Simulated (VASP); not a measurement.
# B2Ru (Pmmn) in VASP: notebook

B2Ru is run at these levels: r2SCAN; tasks: single point.

Program: VASP 6.6.1. These are calculated values, not measurements. Logs are shortened: lines on timing, memory, paths and dates and some standing lists are left out, and cuts for length are marked.

## 1. The cell of the first run

Symmetry: Pmmn, No. 59, orthorhombic system. The conventional cell has a = 2.913 Å, b = 4.710 Å, c = 4.014 Å, α = 90.00°, β = 90.00°, γ = 90.00°. B (site symmetry m) has 3 B at 1.86 to 1.89 Å and 4 Ru at 2.15 to 2.27 Å within 2.5 Å. Within 3.1 Å of Ru (site symmetry mm2) lie 8 B at 2.15 to 2.27 Å and 6 Ru at 2.91 to 3.03 Å.

## 2. Single point, r2SCAN (biaxial strain in the a-b plane: +1.5 %, then relaxed in part)

POSCAR

```
B2Ru
1.0
    2.9134691546      0.0000000000      0.0000000000
    0.0000000000      4.7099130468      0.0000000000
    0.0000000000      0.0000000000      4.0142476309
B Ru
4 2
Direct
    0.0000000000      0.8025827504      0.3623885877
    0.0000000000      0.1974172496      0.3623885877
    0.5000000000      0.3025827504      0.6376114123
    0.5000000000      0.6974172496      0.6376114123
    0.0000000000      0.0000000000      0.8464224688
    0.5000000000      0.5000000000      0.1535775312
```

INCAR.step1

```
ALGO = Normal
EDIFF = 1E-4
ENCUT = 520
GGA = PE
ISMEAR = 0
LASPH = True
LCHARG = False
LREAL = False
LWAVE = True
NBANDS = 29
NELM = 60
PREC = Accurate
SIGMA = 0.1
```

INCAR.step2

```
ALGO = Normal
EDIFF = 1E-6
ENCUT = 520
ISIF = 2
ISMEAR = 0
ISTART = 1
LASPH = True
LCHARG = True
LELF = True
LMIXTAU = True
LREAL = False
LVHAR = True
LWAVE = False
METAGGA = R2SCAN
NBANDS = 29
NELM = 60
PREC = Accurate
SIGMA = 0.1
```

KPOINTS

```
k-points
0
Gamma
  12 8 10
```

Potentials or basis: VASP PAW PBE potentials, release 64 (B, Ru_pv).

Launch:

```
$ cat potpaw_PBE.64/B/POTCAR potpaw_PBE.64/Ru_pv/POTCAR > POTCAR
$ cp INCAR.step1 INCAR
$ mpirun -np 1 vasp_std > vasp.out
$ cp INCAR.step2 INCAR
$ mpirun -np 1 vasp_std > vasp.out
```

OUTCAR:

```text
EDIFF = 1E-6
   ENCUT = 520
   ISIF = 2
   ISMEAR = 0
   ISTART = 1
   LASPH = True
   LREAL = False
   METAGGA = R2SCAN
   NELM = 60
   PREC = Accurate

 ion  position               nearest neighbor table
   1  0.000  0.803  0.362-   2 1.86   4 1.89   4 1.89   5 2.15   6 2.20   6 2.20   5 2.27
   2  0.000  0.197  0.362-   1 1.86   3 1.89   3 1.89   5 2.15   6 2.20   6 2.20   5 2.27
   3  0.500  0.303  0.638-   4 1.86   2 1.89   2 1.89   6 2.15   5 2.20   5 2.20   6 2.27
   4  0.500  0.697  0.638-   3 1.86   1 1.89   1 1.89   6 2.15   5 2.20   5 2.20   6 2.27
   5  0.000  0.000  0.846-   1 2.15   2 2.15   3 2.20   4 2.20   3 2.20   4 2.20   1 2.27   2 2.27
                             6 3.03   6 3.03   6 3.03   6 3.03
   6  0.500  0.500  0.154-   3 2.15   4 2.15   1 2.20   2 2.20   1 2.20   2 2.20   3 2.27   4 2.27
                             5 3.03   5 3.03   5 3.03   5 3.03

  LATTYP: Found a simple orthorhombic cell.
 ALAT       =     2.9134691546
 B/A-ratio  =     1.3778239679
 C/A-ratio  =     1.6165995921

  Lattice vectors:

 A1 = (  -2.9134691546,   0.0000000000,   0.0000000000)
 A2 = (   0.0000000000,   0.0000000000,   4.0142476309)
 A3 = (   0.0000000000,   4.7099130468,   0.0000000000)

Analysis of symmetry for initial positions (statically):
=====================================================================
 Subroutine PRICEL returns:
 Original cell was already a primitive cell.

 Routine SETGRP: Setting up the symmetry group for a
 simple orthorhombic supercell.

 Subroutine GETGRP returns: Found  8 space group operations
 (whereof  4 operations were pure point group operations)
 out of a pool of  8 trial point group operations.

The static configuration has the point symmetry C_2v.
 The point group associated with its full space group is D_2h.

Analysis of symmetry for dynamics (positions and initial velocities):
=====================================================================
 Subroutine PRICEL returns:
 Original cell was already a primitive cell.

 Routine SETGRP: Setting up the symmetry group for a
 simple orthorhombic supercell.

 Subroutine GETGRP returns: Found  8 space group operations
 (whereof  4 operations were pure point group operations)
 out of a pool of  8 trial point group operations.

The dynamic configuration has the point symmetry C_2v.
 The point group associated with its full space group is D_2h.

 Subroutine INISYM returns: Found  8 space group operations
 (whereof  4 operations are pure point group operations),
 and found     1 'primitive' translations

----------------------------------------------------------------------------------------

                                     Primitive cell

  volume of cell :      55.0843

  direct lattice vectors                    reciprocal lattice vectors
     2.913469155  0.000000000  0.000000000     0.343233426  0.000000000  0.000000000
     0.000000000  4.709913047  0.000000000     0.000000000  0.212318145  0.000000000
     0.000000000  0.000000000  4.014247631     0.000000000  0.000000000  0.249112684

  length of vectors
     2.913469155  4.709913047  4.014247631     0.343233426  0.212318145  0.249112684

  position of ions in fractional coordinates (direct lattice)
     0.000000000  0.802582750  0.362388588
     0.000000000  0.197417250  0.362388588
     0.500000000  0.302582750  0.637611412
     0.500000000  0.697417250  0.637611412
     0.000000000  0.000000000  0.846422469
     0.500000000  0.500000000  0.153577531

  ion indices of the primitive-cell ions
   primitive index   ion index
                 1           1
                 2           2
                 3           3
                 4           4
                 5           5
                 6           6

----------------------------------------------------------------------------------------

 KPOINTS: k-points

Automatic generation of k-mesh.
 Grid dimensions read from file:
 generate k-points for:   12    8   10

 Generating k-lattice:

  Cartesian coordinates                     Fractional coordinates (reciprocal lattice)
     0.028602786  0.000000000  0.000000000     0.083333333  0.000000000  0.000000000
     0.000000000  0.026539768  0.000000000     0.000000000  0.125000000  0.000000000
     0.000000000  0.000000000  0.024911268     0.000000000  0.000000000  0.100000000

  Length of vectors
     0.028602786  0.026539768  0.024911268

  Shift w.r.t. Gamma in fractional coordinates (k-lattice)
     0.000000000  0.000000000  0.000000000

 Subroutine IBZKPT returns following result:
 ===========================================

 Found    210 irreducible k-points:

 Following reciprocal coordinates:
            Coordinates               Weight
  0.000000  0.000000  0.000000      1.000000
  0.083333  0.000000  0.000000      2.000000
  0.166667  0.000000  0.000000      2.000000
  0.250000  0.000000  0.000000      2.000000
  0.333333  0.000000  0.000000      2.000000
[... 66 lines left out ...]
  ext. energy  EPLUGINS =         0.00000000
  ---------------------------------------------------
  free energy    TOTEN  =       -82.04677322 eV

  energy without entropy =      -82.04134568  energy(sigma->0) =      -82.04405945

 E-fermi :  10.2091     XC(G=0): -14.0309

 val. band max:       10.1954059151   @ k =   0.2500   0.1250   0.4000
 cond. band min:      10.2297625171   @ k =   0.1667   0.1250   0.4000
 fundamental gap:      0.0343566020
 Fermi energy:        10.2090824399

 k-point     1 :       0.0000    0.0000    0.0000
  band No.  band energies     occupation
      1     -34.9839      2.00000
      2     -34.9470      2.00000
      3     -34.7748      2.00000
      4     -34.5535      2.00000
      5     -34.5008      2.00000
      6     -34.4388      2.00000
[... 21 lines left out ...]
     28      17.4704      0.00000
     29      18.0982      0.00000

 k-point     2 :       0.0833    0.0000    0.0000
  band No.  band energies     occupation
      1     -34.9814      2.00000
      2     -34.9461      2.00000
      3     -34.7689      2.00000
      4     -34.5550      2.00000
      5     -34.5187      2.00000
      6     -34.4593      2.00000
[... 21 lines left out ...]
     28      17.7509      0.00000
     29      18.3760      0.00000

 k-point     3 :       0.1667    0.0000    0.0000
  band No.  band energies     occupation
      1     -34.9748      2.00000
      2     -34.9438      2.00000
      3     -34.7519      2.00000
      4     -34.5670      2.00000
      5     -34.5600      2.00000
      6     -34.5149      2.00000
[... 21 lines left out ...]
     28      18.3567      0.00000
     29      18.4683      0.00000

 k-point     4 :       0.2500    0.0000    0.0000
  band No.  band energies     occupation
      1     -34.9655      2.00000
      2     -34.9415      2.00000
      3     -34.7262      2.00000
      4     -34.6314      2.00000
      5     -34.5905      2.00000
      6     -34.5693      2.00000
[... 21 lines left out ...]
     28      18.2396      0.00000
     29      18.9814      0.00000

 k-point     5 :       0.3333    0.0000    0.0000
  band No.  band energies     occupation
      1     -34.9562      2.00000
      2     -34.9406      2.00000
      3     -34.6950      2.00000
      4     -34.6933      2.00000
      5     -34.6661      2.00000
      6     -34.5840      2.00000
[... 21 lines left out ...]
     28      17.9304      0.00000
     29      18.3577      0.00000
[... 510 lines left out ...]
     28      17.8247      0.00000
     29      18.3610      0.00000

 k-point    22 :       0.0000    0.3750    0.0000
  band No.  band energies     occupation
      1     -34.9806      2.00000
      2     -34.9694      2.00000
      3     -34.6964      2.00000
      4     -34.6146      2.00000
      5     -34.4817      2.00000
      6     -34.4580      2.00000
[... 21 lines left out ...]
     28      18.3923      0.00000
     29      18.5794      0.00000

 k-point    23 :       0.0833    0.3750    0.0000
  band No.  band energies     occupation
      1     -34.9779      2.00000
      2     -34.9670      2.00000
      3     -34.6955      2.00000
      4     -34.6169      2.00000
      5     -34.4985      2.00000
      6     -34.4752      2.00000
[... 21 lines left out ...]
     28      18.6201      0.00000
     29      18.7081      0.00000

 k-point    24 :       0.1667    0.3750    0.0000
  band No.  band energies     occupation
      1     -34.9707      2.00000
      2     -34.9604      2.00000
      3     -34.6956      2.00000
      4     -34.6276      2.00000
      5     -34.5416      2.00000
      6     -34.5177      2.00000
[... 21 lines left out ...]
     28      18.3541      0.00000
     29      18.3785      0.00000

 [... further k-points ...]

------------------------ aborting loop because EDIFF is reached ----------------------------------------

  FORCE on cell =-STRESS in cart. coord.  units (eV):
  Direction    XX          YY          ZZ          XY          YZ          ZX
  --------------------------------------------------------------------------------------
  -------------------------------------------------------------------------------------
  Total       -2.7410062     -3.0466875      0.1461765      0.0000000      0.0000000      0.0000000
  in kB      -79.7247416    -88.6157720      4.2516808      0.0000000      0.0000000      0.0000000
  external PRESSURE =     -54.6962776 kB  Pullay stress =       0.0000000 kB

 VOLUME and BASIS-vectors are now :
 -----------------------------------------------------------------------------
  energy-cutoff  :      520.00
  volume of cell :       55.08
      direct lattice vectors                 reciprocal lattice vectors
     2.913469155  0.000000000  0.000000000     0.343233426  0.000000000  0.000000000
     0.000000000  4.709913047  0.000000000     0.000000000  0.212318145  0.000000000
     0.000000000  0.000000000  4.014247631     0.000000000  0.000000000  0.249112684

 POSITION                                       TOTAL-FORCE (eV/Angst)
 -----------------------------------------------------------------------------------
      0.00000      3.78009      1.45472         0.000000      0.006997      0.006479
      0.00000      0.92982      1.45472         0.000000     -0.006997      0.006479
      1.45673      1.42514      2.55953        -0.000000      0.006997     -0.006479
      1.45673      3.28477      2.55953         0.000000     -0.006997     -0.006479
      0.00000      0.00000      3.39775         0.000000      0.000000      0.015489
      1.45673      2.35496      0.61650         0.000000      0.000000     -0.015489
 -----------------------------------------------------------------------------------
    total drift:                                0.000000      0.000000     -0.000000

  FREE ENERGIE OF THE ION-ELECTRON SYSTEM (eV)
  ---------------------------------------------------
  free  energy   TOTEN  =       -82.0467732212 eV

  energy  without entropy=      -82.0413456804  energy(sigma->0) =      -82.04405945
```

It took 6.5 min on 1 thread of Intel Xeon Platinum 8488C (Sapphire Rapids), shared host; peak memory 0.37 GiB.

What came out:

```yaml
Free_energy: -82.0468 eV
Pressure: -5.5 GPa
Largest_force: 0.015 eV/Å
Band_gap_on_the_k_mesh: zero (bands 20 and 21 overlap by 1.36 eV)
```

Forces on the atoms (eV/Å):
```
B    0.000  0.007  0.006
B    0.000 -0.007  0.006
B    0.000  0.007 -0.006
B    0.000 -0.007 -0.006
Ru   0.000  0.000  0.015
Ru   0.000  0.000 -0.015
```

Levels at points of the mesh, in eV from the Fermi level:
```
           k point  band 17  band 18  band 19  band 20  band 21  band 22  band 23  band 24
(0.00, 0.00, 0.00)    -2.92    -2.27    -1.89    -1.23    -0.02     2.06     4.23     4.37
(0.50, 0.00, 0.00)    -2.21    -2.21     0.46     0.46     1.73     1.73     1.90     1.90
(0.00, 0.50, 0.00)    -2.80    -2.80    -2.34    -2.34     2.51     2.51     2.64     2.64
(0.50, 0.50, 0.00)    -3.70    -3.70    -0.32    -0.32     1.60     1.60     3.59     3.59
(0.00, 0.00, 0.50)    -2.68    -2.66    -2.02    -1.91    -0.58     1.03     2.97     4.18
(0.50, 0.00, 0.50)    -3.01    -3.01    -0.18    -0.18    -0.10    -0.10     1.02     1.02
(0.00, 0.50, 0.50)    -2.72    -2.72    -1.48    -1.48     0.47     0.47     2.80     2.80
(0.50, 0.50, 0.50)    -3.26    -3.26    -2.53    -2.53     0.85     0.85     1.20     1.20
```

Caveat: the cell differs from its parent crystal (biaxial strain in the a-b plane: +1.5 %, then relaxed in part); the stress differs along the axes, from -9 to 0 GPa; the PAW data sets were made with another functional, which shifts forces and pressure a little.

## 3. Single point, r2SCAN (biaxial strain in the a-b plane: -1.5 %, then relaxed in part)

POSCAR

```
B2Ru
1.0
    2.8273567658      0.0000000000      0.0000000000
    0.0000000000      4.5707037942      0.0000000000
    0.0000000000      0.0000000000      4.0616889335
B Ru
4 2
Direct
    0.0000000000      0.8049748517      0.3628823137
    0.0000000000      0.1950251483      0.3628823137
    0.5000000000      0.3049748517      0.6371176863
    0.5000000000      0.6950251483      0.6371176863
    0.0000000000      0.0000000000      0.8471424828
    0.5000000000      0.5000000000      0.1528575172
```

INCAR.step1

```
SYSTEM = B2Ru
PREC = Accurate
ENCUT = 520
ISMEAR = 0
SIGMA = 0.1
LREAL = .FALSE.
LASPH = .TRUE.
NELM = 80
NBANDS = 29
GGA = PE
ALGO = Normal
EDIFF = 1E-4
LWAVE = .TRUE.
LCHARG = .FALSE.
```

INCAR.step2

```
SYSTEM = B2Ru
PREC = Accurate
ENCUT = 520
EDIFF = 1E-6
ISMEAR = 0
SIGMA = 0.1
LREAL = .FALSE.
LASPH = .TRUE.
NELM = 80
ALGO = Normal
ISIF = 2
LWAVE = .FALSE.
LCHARG = .FALSE.
METAGGA = R2SCAN
LMIXTAU = .TRUE.
NBANDS = 29
ISTART = 1
```

KPOINTS

```
Automatic mesh
0
G
  12 8 10
  0 0 0
```

Potentials or basis: VASP PAW PBE potentials, release 64 (B, Ru_pv).

Launch:

```
$ cat potpaw_PBE.64/B/POTCAR potpaw_PBE.64/Ru_pv/POTCAR > POTCAR
$ cp INCAR.step1 INCAR
$ mpirun -np 1 vasp_std > vasp.out
$ cp INCAR.step2 INCAR
$ mpirun -np 1 vasp_std > vasp.out
```

It took 15 min on 1 thread of Oxide Virtual Turin-like, shared host; peak memory 0.33 GiB.

It converged, with:

```yaml
Free_energy: -82.0310 eV
Pressure: 7.6 GPa
Largest_force: 0.017 eV/Å
Band_gap_on_the_k_mesh: zero (bands 20 and 21 overlap by 1.58 eV)
```

Forces in eV/Å, atoms in the order of the input:
```
B    0.000  0.007  0.010
B    0.000 -0.007  0.010
B    0.000  0.007 -0.010
B    0.000 -0.007 -0.010
Ru   0.000  0.000  0.017
Ru   0.000  0.000 -0.017
```

Stress tensor (GPa, compression positive):
```
10.52  0.00  0.00
 0.00 11.58  0.00
 0.00  0.00  0.56
```

Levels at points of the mesh, in eV from the Fermi level:
```tsv
k point	band 17	band 18	band 19	band 20	band 21	band 22	band 23	band 24
(0.00, 0.00, 0.00)	-3.32	-2.29	-1.94	-1.26	0.16	1.79	4.08	4.60
(0.50, 0.00, 0.00)	-2.51	-2.51	0.68	0.68	1.79	1.79	1.94	1.94
(0.00, 0.50, 0.00)	-3.20	-3.20	-2.44	-2.44	2.36	2.36	2.88	2.88
(0.50, 0.50, 0.00)	-3.95	-3.95	-0.33	-0.33	1.54	1.54	3.63	3.63
(0.00, 0.00, 0.50)	-2.86	-2.61	-2.02	-1.96	-0.59	0.93	3.07	4.63
(0.50, 0.00, 0.50)	-3.21	-3.21	-0.28	-0.28	-0.07	-0.07	1.26	1.26
(0.00, 0.50, 0.50)	-2.87	-2.87	-1.47	-1.47	0.43	0.43	3.02	3.02
(0.50, 0.50, 0.50)	-3.40	-3.40	-2.72	-2.72	1.07	1.07	1.19	1.19
```

Caveat: the cell differs from its parent crystal (biaxial strain in the a-b plane: -1.5 %, then relaxed in part); the stress differs along the axes, from 1 to 12 GPa; the PAW data sets were made with another functional, which shifts forces and pressure a little.

## 4. Single point, r2SCAN (biaxial strain in the a-b plane: -1.5 %)

POSCAR

```
B2Ru
1.0
    2.8273567658      0.0000000000      0.0000000000
    0.0000000000      4.5707037942      0.0000000000
    0.0000000000      0.0000000000      4.0742217605
B Ru
4 2
Direct
    0.0000000000      0.8039374087      0.3625471545
    0.0000000000      0.1960625913      0.3625471545
    0.5000000000      0.3039374087      0.6374528455
    0.5000000000      0.6960625913      0.6374528455
    0.0000000000      0.0000000000      0.8467087075
    0.5000000000      0.5000000000      0.1532912925
```

INCAR.step1: that of step 3 with these lines changed.

```diff
@@ -7,3 +7,3 @@
 LASPH = .TRUE.
-NELM = 80
+NELM = 100
 NBANDS = 29
```

INCAR.step2: that of step 3 with these lines changed.

```diff
@@ -8,3 +8,3 @@
 LASPH = .TRUE.
-NELM = 80
+NELM = 100
 ALGO = Normal
```

KPOINTS is that of step 3.

Launch:

```
$ cat potpaw_PBE.64/B/POTCAR potpaw_PBE.64/Ru_pv/POTCAR > POTCAR
$ cp INCAR.step1 INCAR
$ mpirun -np 1 vasp_std > vasp.out
$ cp INCAR.step2 INCAR
$ mpirun -np 1 vasp_std > vasp.out
```

Wall time 9.8 min (1 thread of Oxide Virtual Turin-like, shared host); peak memory 0.33 GiB.

The run converged. Its results:

| Property | Result |
| --- | --- |
| Free energy | -82.0290 eV |
| Pressure | 6.5 GPa |
| Largest force | 0.131 eV/Å |
| Band gap on the k mesh | zero (bands 20 and 21 overlap by 1.59 eV) |

Forces in eV/Å, atoms in the order of the input:
```
B    0.000  0.125  0.040
B    0.000 -0.125  0.040
B    0.000  0.125 -0.040
B    0.000 -0.125 -0.040
Ru   0.000  0.000  0.026
Ru   0.000  0.000 -0.026
```

Stress tensor (GPa, compression positive):
```
10.71  0.00  0.00
 0.00 10.79  0.00
 0.00  0.00 -1.96
```

Levels at points of the mesh, in eV from the Fermi level:
```csv
k point,band 16,band 17,band 18,band 19,band 20,band 21,band 22,band 23,band 24,band 25
"(0.00, 0.00, 0.00)",-3.52,-3.31,-2.25,-1.94,-1.29,0.19,1.76,4.05,4.55,4.69
"(0.50, 0.00, 0.00)",-5.36,-2.52,-2.52,0.68,0.68,1.77,1.77,1.92,1.92,7.01
"(0.00, 0.50, 0.00)",-3.61,-3.20,-3.20,-2.45,-2.45,2.35,2.35,2.90,2.90,4.93
"(0.50, 0.50, 0.00)",-4.17,-3.93,-3.93,-0.33,-0.33,1.53,1.53,3.59,3.59,5.73
"(0.00, 0.00, 0.50)",-3.16,-2.88,-2.63,-2.01,-1.93,-0.54,0.92,3.06,4.64,4.75
"(0.50, 0.00, 0.50)",-4.71,-3.21,-3.21,-0.28,-0.28,-0.07,-0.07,1.24,1.24,6.86
"(0.00, 0.50, 0.50)",-4.40,-2.86,-2.86,-1.48,-1.48,0.44,0.44,3.02,3.02,5.94
"(0.50, 0.50, 0.50)",-3.56,-3.37,-3.37,-2.75,-2.75,1.07,1.07,1.19,1.19,6.53
```

Caveat: the cell differs from its parent crystal (biaxial strain in the a-b plane: -1.5 %); the stress differs along the axes, from -2 to 11 GPa; the PAW data sets were made with another functional, which shifts forces and pressure a little.

## 5. Summary

| cell | gap on the mesh (eV) | pressure (GPa) | largest force (eV/Å) |
| --- | --- | --- | --- |
| a = 2.913, b = 4.710, c = 4.014 Å, 6 atoms, atomic positions A | none | -5.5 | 0.02 |
| a = 2.827, b = 4.571, c = 4.062 Å, 6 atoms, atomic positions B | none | 7.6 | 0.02 |
| a = 2.827, b = 4.571, c = 4.074 Å, 6 atoms, atomic positions C | none | 6.5 | 0.13 |

Alike in all rows: task single point; level r2SCAN; potentials or basis VASP PAW PBE potentials, release 64 (B, Ru_pv); no spin polarisation; k mesh 12 × 8 × 10; cutoff (eV) 520; smearing gaussian 0.1 eV.

Caveats: the PAW data sets were made with another functional, which shifts forces and pressure a little; the stress differs along the axes, from -9 to 0 GPa (at least some runs); the stress differs along the axes, from 1 to 12 GPa (at least some runs); the stress differs along the axes, from -2 to 11 GPa (at least some runs).

Absolute energies hang on the potentials; compare differences alone.

The gap in the log of VASP goes by the Fermi energy; the results here count the filled bands.